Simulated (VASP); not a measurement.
# K2Si (R-3m) in VASP: single point with PBE

Aim: the single point of K2Si with PBE.

Everything below comes from runs of VASP 6.6.1. Logs are shortened: lines on timing, memory, paths and dates and some standing lists are left out, and cuts for length are marked.

## (1) The cell of the first run

Symmetry: R-3m, No. 166, trigonal system. Conventional cell: a = 4.979 Å, b = 4.979 Å, c = 21.104 Å, α = 90.00°, β = 90.00°, γ = 120.00°. K (site symmetry 3m) has 6 Si at 2.99 to 3.38 Å and 7 K at 3.03 to 3.64 Å within 3.9 Å. K (site symmetry 3m) has 4 Si at 3.02 to 3.20 Å and 7 K at 3.18 to 3.64 Å within 4.0 Å. Si (site symmetry 3m) has 1 Si at 2.62 Å and 10 K at 2.99 to 3.38 Å within 3.5 Å.

## (2) Single point, PBE

Contents of INCAR:

```
PREC = Accurate ; ENCUT = 520
EDIFF = 1E-6 ; ISMEAR = 0
SIGMA = 0.1 ; LREAL = F
LASPH = T ; NELM = 100
ALGO = Normal ; ISIF = 2
LWAVE = F ; LCHARG = F
GGA = PE ; NBANDS = 31
```

Contents of KPOINTS:

```
regular mesh
0
Gamma
  6 6 6
```

Contents of POSCAR:

```
K2Si
1.0
    2.4895075813      1.4373178722      7.0345053234
   -2.4895075813      1.4373178722      7.0345053234
    0.0000000000     -2.8746357444      7.0345053234
K Si
4 2
Direct
    0.3556956157      0.3556956157      0.3556956157
    0.6443043843      0.6443043843      0.6443043843
    0.7950380181      0.7950380181      0.7950380181
    0.2049619819      0.2049619819      0.2049619819
    0.0620043600      0.0620043600      0.0620043600
    0.9379956400      0.9379956400      0.9379956400
```

Potentials or basis: VASP PAW PBE potentials, release 64 (K_sv, Si).

Launch:

```bash
$ cat potpaw_PBE.64/K_sv/POTCAR potpaw_PBE.64/Si/POTCAR > POTCAR
$ mpirun -np 1 vasp_std > vasp.out
```

OUTCAR:

```text
PREC = Accurate
   ENCUT = 520
   EDIFF = 1E-6
   ISMEAR = 0
   LREAL = F
   LASPH = T
   NELM = 100
   ISIF = 2
   GGA = PE

 ion  position               nearest neighbor table
   1  0.356  0.356  0.356-   5 2.99   5 2.99   5 2.99   2 3.03   2 3.03   2 3.03   4 3.18   6 3.38
                             6 3.38   6 3.38   3 3.64   3 3.64   3 3.64
   2  0.644  0.644  0.644-   6 2.99   6 2.99   6 2.99   1 3.03   1 3.03   1 3.03   3 3.18   5 3.38
                             5 3.38   5 3.38   4 3.64   4 3.64   4 3.64
   3  0.795  0.795  0.795-   6 3.02   2 3.18   5 3.20   5 3.20   5 3.20   4 3.30   4 3.30   4 3.30
                             1 3.64   1 3.64   1 3.64
   4  0.205  0.205  0.205-   5 3.02   1 3.18   6 3.20   6 3.20   6 3.20   3 3.30   3 3.30   3 3.30
                             2 3.64   2 3.64   2 3.64
   5  0.062  0.062  0.062-   6 2.62   1 2.99   1 2.99   1 2.99   4 3.02   3 3.20   3 3.20   3 3.20
                             2 3.38   2 3.38   2 3.38
   6  0.938  0.938  0.938-   5 2.62   2 2.99   2 2.99   2 2.99   3 3.02   4 3.20   4 3.20   4 3.20
                             1 3.38   1 3.38   1 3.38

  LATTYP: Found a trigonal (rhomboedric) cell.
 ALAT       =     7.5991970502
 COS(alpha) =     0.7853546474

  Lattice vectors:

 A1 = (   2.4895075813,   1.4373178722,   7.0345053234)
 A2 = (  -2.4895075813,   1.4373178722,   7.0345053234)
 A3 = (   0.0000000000,  -2.8746357444,   7.0345053234)

Analysis of symmetry for initial positions (statically):
=====================================================================
 Subroutine PRICEL returns:
 Original cell was already a primitive cell.

 Routine SETGRP: Setting up the symmetry group for a
 trigonal (rhombohedral) supercell.

 Subroutine GETGRP returns: Found 12 space group operations
 (whereof 12 operations were pure point group operations)
 out of a pool of 12 trial point group operations.

The static configuration has the point symmetry D_3d.

Analysis of symmetry for dynamics (positions and initial velocities):
=====================================================================
 Subroutine PRICEL returns:
 Original cell was already a primitive cell.

 Routine SETGRP: Setting up the symmetry group for a
 trigonal (rhombohedral) supercell.

 Subroutine GETGRP returns: Found 12 space group operations
 (whereof 12 operations were pure point group operations)
 out of a pool of 12 trial point group operations.

The dynamic configuration has the point symmetry D_3d.

 Subroutine INISYM returns: Found 12 space group operations
 (whereof 12 operations are pure point group operations),
 and found     1 'primitive' translations

----------------------------------------------------------------------------------------

                                     Primitive cell

  volume of cell :     151.0258

  direct lattice vectors                    reciprocal lattice vectors
     2.489507581  1.437317872  7.034505323     0.200842931  0.115956720  0.047385469
    -2.489507581  1.437317872  7.034505323    -0.200842931  0.115956720  0.047385469
     0.000000000 -2.874635744  7.034505323     0.000000000 -0.231913441  0.047385469

  length of vectors
     7.599197050  7.599197050  7.599197050     0.236704936  0.236704936  0.236704936

  position of ions in fractional coordinates (direct lattice)
     0.355695616  0.355695616  0.355695616
     0.644304384  0.644304384  0.644304384
     0.795038018  0.795038018  0.795038018
     0.204961982  0.204961982  0.204961982
     0.062004360  0.062004360  0.062004360
     0.937995640  0.937995640  0.937995640

  ion indices of the primitive-cell ions
   primitive index   ion index
                 1           1
                 2           2
                 3           3
                 4           4
                 5           5
                 6           6

----------------------------------------------------------------------------------------

 KPOINTS: regular mesh

Automatic generation of k-mesh.
 Grid dimensions read from file:
 generate k-points for:    6    6    6

 Generating k-lattice:

  Cartesian coordinates                     Fractional coordinates (reciprocal lattice)
     0.033473822  0.019326120  0.007897578     0.166666667  0.000000000 -0.000000000
    -0.033473822  0.019326120  0.007897578     0.000000000  0.166666667 -0.000000000
     0.000000000 -0.038652240  0.007897578    -0.000000000 -0.000000000  0.166666667

  Length of vectors
     0.039450823  0.039450823  0.039450823

  Shift w.r.t. Gamma in fractional coordinates (k-lattice)
     0.000000000  0.000000000  0.000000000

 Subroutine IBZKPT returns following result:
 ===========================================

 Found     32 irreducible k-points:

 Following reciprocal coordinates:
            Coordinates               Weight
  0.000000  0.000000  0.000000      1.000000
  0.166667  0.000000  0.000000      6.000000
  0.333333 -0.000000 -0.000000      6.000000
  0.500000 -0.000000  0.000000      3.000000
  0.166667  0.166667  0.000000      6.000000
  0.333333  0.166667  0.000000     12.000000
[... 16 lines left out ...]
  0.500000  0.500000  0.166667      6.000000
 -0.333333  0.500000  0.166667     12.000000
 [... further k-points ...]
   k-points           NKPTS =     32   k-points in BZ     NKDIM =     32   number of bands    NBANDS=     31
   number of dos      NEDOS =    301   number of ions     NIONS =      6
   total plane-waves  NPLWV = 216000
   dimension x,y,z NGX =    60 NGY =   60 NGZ =   60
   dimension x,y,z NGXF=   120 NGYF=  120 NGZF=  120
   ions per type =               4   2
   NGX,Y,Z   is equivalent  to a cutoff of  13.13, 13.13, 13.13 a.u.
   NGXF,Y,Z  is equivalent  to a cutoff of  26.25, 26.25, 26.25 a.u.
 SYSTEM =  unknown system
   PREC   = accura    normal or accurate (medium, high low for compatibility)
   ISTART =      0    job   : 0-new  1-cont  2-samecut
   ICHARG =      2    charge: 1-file 2-atom 10-const
   ISPIN  =      1    spin polarized calculation?
   LNONCOLLINEAR =      F non collinear calculations
   LSORBIT =      F    spin-orbit coupling
   LASPH  =      T    aspherical Exc in radial PAW
   ENCUT  =  520.0 eV  38.22 Ry    6.18 a.u.  14.13 14.13 14.13*2*pi/ulx,y,z
   NELM   =    100;   NELMIN=  2; NELMDL= -5     # of ELM steps
   EDIFF  = 0.1E-05   stopping-criterion for ELM
   LREAL  =      F    real-space projection
   EDIFFG = 0.1E-04   stopping-criterion for IOM
   NSW    =      0    number of steps for IOM
   IBRION =     -1    ionic relax: 0-MD 1-quasi-New 2-CG
   NFREE  =      0    steps in history (QN), initial steepest desc. (CG)
   ISIF   =      2    stress and relaxation
   ISYM   =      2    0-nonsym 1-usesym 2-fastsym
   POTIM  = 0.5000    time-step for ionic-motion
   TEBEG  =    0.0;   TEEND  =   0.0 temperature during run
   PSTRESS=    0.0 pullay stress
   NELECT =      44.0000    total number of electrons
   NUPDOWN=      -1.0000    fix difference up-down
   EMIN   =  10.00;   EMAX   =-10.00  energy-range for DOS
   EFERMI =   0.00;   METHOD = LEGACY
   ISMEAR =     0;   SIGMA  =   0.10  broadening in eV -4-tet -1-fermi 0-gaus
   EFERMI_NEDOS =   21; number of points for ismear=-14 and -15
   IALGO  =     38    algorithm
   IMIX   =      4    mixing-type and parameters
     AMIX     =   0.40;   BMIX     =  1.00
     AMIX_MAG =   1.60;   BMIX_MAG =  1.00
  volume/ion in A,a.u.               =      25.17       169.86
  Fermi-wavevector in a.u.,A,eV,Ry     =   1.085281  2.050883 16.025403  1.177834
  Thomas-Fermi vector in A             =   2.221390
   LORBIT       =      0    0 simple, 1 ext, 2 COOP (PROOUT), +10 PAW based schemes
   GGA     = PE    functional components
   LHFCALC =     F    Hartree Fock is set to
   AEXX    =    0.0000 exact exchange contribution
   IVDW    =     0    specifies the selected vdW correction
   LEPSILON=     F    determine dielectric tensor
   LRPA    =     F    only Hartree local field effects (RPA)
 non-spin polarized calculation
 Gauss-broadening in eV      SIGMA  =   0.10
  energy-cutoff  :      520.00
  volume of cell :      151.03
 maximum number of plane-waves:      4089
 NGX is ok and might be reduce to    60
   NGX = 29   NGY = 29   NGZ = 29

 number of electron      43.9999999 magnetization

 Free energy of the ion-electron system (eV)
  ---------------------------------------------------
  ext. energy  EPLUGINS =         0.00000000
  ---------------------------------------------------
  free energy    TOTEN  =       -11.39732563 eV

  energy without entropy =      -11.37310165  energy(sigma->0) =      -11.38521364

 E-fermi :   3.0216     XC(G=0):  -8.8003

 val. band max:        3.0012125855   @ k =   0.5000   0.3333   0.0000
 cond. band min:       3.0345909169   @ k =   0.3333   0.3333   0.1667
 fundamental gap:      0.0333783314
 Fermi energy:         3.0215783576

 k-point     1 :       0.0000    0.0000    0.0000
  band No.  band energies     occupation
      1     -28.0477      2.00000
      2     -27.8762      2.00000
      3     -27.8743      2.00000
      4     -27.5641      2.00000
      5     -11.9037      2.00000
      6     -11.8257      2.00000
[... 23 lines left out ...]
     30       7.1717      0.00000
     31       7.7879      0.00000

 k-point     2 :       0.1667    0.0000    0.0000
  band No.  band energies     occupation
      1     -28.0345      2.00000
      2     -27.8883      2.00000
      3     -27.8554      2.00000
      4     -27.5840      2.00000
      5     -11.9713      2.00000
      6     -11.8520      2.00000
[... 23 lines left out ...]
     30       7.1560      0.00000
     31       7.8065      0.00000

 k-point     3 :       0.3333   -0.0000   -0.0000
  band No.  band energies     occupation
      1     -28.0018      2.00000
      2     -27.9131      2.00000
      3     -27.8122      2.00000
      4     -27.6347      2.00000
      5     -12.0278      2.00000
      6     -11.9135      2.00000
[... 23 lines left out ...]
     30       7.7597      0.00000
     31       8.0185      0.00000

 k-point     4 :       0.5000   -0.0000    0.0000
  band No.  band energies     occupation
      1     -27.9741      2.00000
      2     -27.9367      2.00000
      3     -27.7757      2.00000
      4     -27.6751      2.00000
      5     -12.0183      2.00000
      6     -11.9908      2.00000
[... 23 lines left out ...]
     30       7.6180      0.00000
     31       8.3091      0.00000

 k-point     5 :       0.1667    0.1667    0.0000
  band No.  band energies     occupation
      1     -28.0333      2.00000
      2     -27.8940      2.00000
      3     -27.8509      2.00000
      4     -27.5840      2.00000
      5     -11.9777      2.00000
      6     -11.8693      2.00000
[... 23 lines left out ...]
     30       7.1063      0.00000
     31       7.9799      0.00000
[... 542 lines left out ...]
     30       7.7049      0.00000
     31       7.9438      0.00000

 k-point    22 :      -0.1667    0.3333    0.1667
  band No.  band energies     occupation
      1     -27.9818      2.00000
      2     -27.9261      2.00000
      3     -27.7792      2.00000
      4     -27.6746      2.00000
      5     -12.0781      2.00000
      6     -11.9755      2.00000
[... 23 lines left out ...]
     30       7.6231      0.00000
     31       7.8997      0.00000

 k-point    23 :       0.5000    0.5000    0.1667
  band No.  band energies     occupation
      1     -27.9948      2.00000
      2     -27.9245      2.00000
      3     -27.8075      2.00000
      4     -27.6351      2.00000
      5     -12.0380      2.00000
      6     -11.9446      2.00000
[... 23 lines left out ...]
     30       7.5930      0.00000
     31       8.0055      0.00000

 k-point    24 :      -0.3333    0.5000    0.1667
  band No.  band energies     occupation
      1     -27.9762      2.00000
      2     -27.9334      2.00000
      3     -27.7770      2.00000
      4     -27.6751      2.00000
      5     -12.0904      2.00000
      6     -11.9596      2.00000
[... 23 lines left out ...]
     30       7.8231      0.00000
     31       7.9193      0.00000

 [... further k-points ...]
[... 5 lines left out ...]
  --------------------------------------------------------------------------------------
  -------------------------------------------------------------------------------------
  Total       14.4068573     14.4068573      6.4729522      0.0000000     -0.0000000      0.0000000
  in kB      152.8370843    152.8370843     68.6691847      0.0000000     -0.0000000      0.0000000
  external PRESSURE =     124.7811178 kB  Pullay stress =       0.0000000 kB

 VOLUME and BASIS-vectors are now :
 -----------------------------------------------------------------------------
  energy-cutoff  :      520.00
  volume of cell :      151.03
      direct lattice vectors                 reciprocal lattice vectors
     2.489507581  1.437317872  7.034505323     0.200842931  0.115956720  0.047385469
    -2.489507581  1.437317872  7.034505323    -0.200842931  0.115956720  0.047385469
     0.000000000 -2.874635744  7.034505323     0.000000000 -0.231913441  0.047385469

 POSITION                                       TOTAL-FORCE (eV/Angst)
 -----------------------------------------------------------------------------------
      0.00000      0.00000      7.50643         0.000000      0.000000      0.199891
      0.00000      0.00000     13.59709         0.000000     -0.000000     -0.199891
      0.00000      0.00000     16.77810         0.000000      0.000000      0.211013
      0.00000      0.00000      4.32542         0.000000      0.000000     -0.211013
      0.00000      0.00000      1.30851         0.000000      0.000000     -1.957169
      0.00000      0.00000     19.79501         0.000000      0.000000      1.957169
 -----------------------------------------------------------------------------------
    total drift:                                0.000000     -0.000000      0.000000

  FREE ENERGIE OF THE ION-ELECTRON SYSTEM (eV)
  ---------------------------------------------------
  free  energy   TOTEN  =       -11.3973256333 eV

  energy  without entropy=      -11.3731016537  energy(sigma->0) =      -11.38521364
```

Wall time 6.5 min (1 thread of AMD EPYC 7R43 (Zen 3), shared host); peak memory 0.46 GiB.

Results:

```yaml
Free_energy: -11.3973 eV
Pressure: 12.5 GPa
Largest_force: 1.957 eV/Å
Band_gap_on_the_k_mesh: zero (bands 22 and 23 overlap by 0.62 eV)
```

Forces on the atoms (eV/Å):
```
K    0.000  0.000  0.200
K    0.000  0.000 -0.200
K    0.000  0.000  0.211
K    0.000  0.000 -0.211
Si   0.000  0.000 -1.957
Si   0.000  0.000  1.957
```

Stress tensor (GPa, compression positive):
```
15.28  0.00  0.00
 0.00 15.28  0.00
 0.00  0.00  6.87
```

Levels at points of the mesh, in eV from the Fermi level:
| k point | band 18 | band 19 | band 20 | band 21 | band 22 | band 23 | band 24 | band 25 | band 26 | band 27 |
| --- | --- | --- | --- | --- | --- | --- | --- | --- | --- | --- |
| (0.00, 0.00, 0.00) | -5.32 | -2.21 | -1.04 | -1.04 | 0.44 | 0.44 | 1.86 | 2.64 | 2.85 | 2.85 |
| (0.50, 0.00, 0.00) | -5.35 | -1.83 | -1.64 | -0.61 | -0.19 | 0.33 | 1.54 | 2.28 | 2.75 | 4.29 |
| (0.50, 0.50, 0.00) | -5.46 | -1.86 | -1.26 | -0.52 | -0.46 | 0.07 | 1.67 | 2.51 | 3.41 | 3.46 |
| (0.50, 0.50, 0.50) | -5.76 | -1.42 | -0.87 | -0.87 | 0.07 | 0.07 | 0.81 | 2.73 | 2.73 | 2.88 |

Caveat: the stress differs along the axes, from 7 to 15 GPa; forces of over 1 eV/Å act on the atoms, so gaps and moduli don't describe the material at rest.

The gap in the log of VASP goes by the Fermi energy; the results here count the filled bands.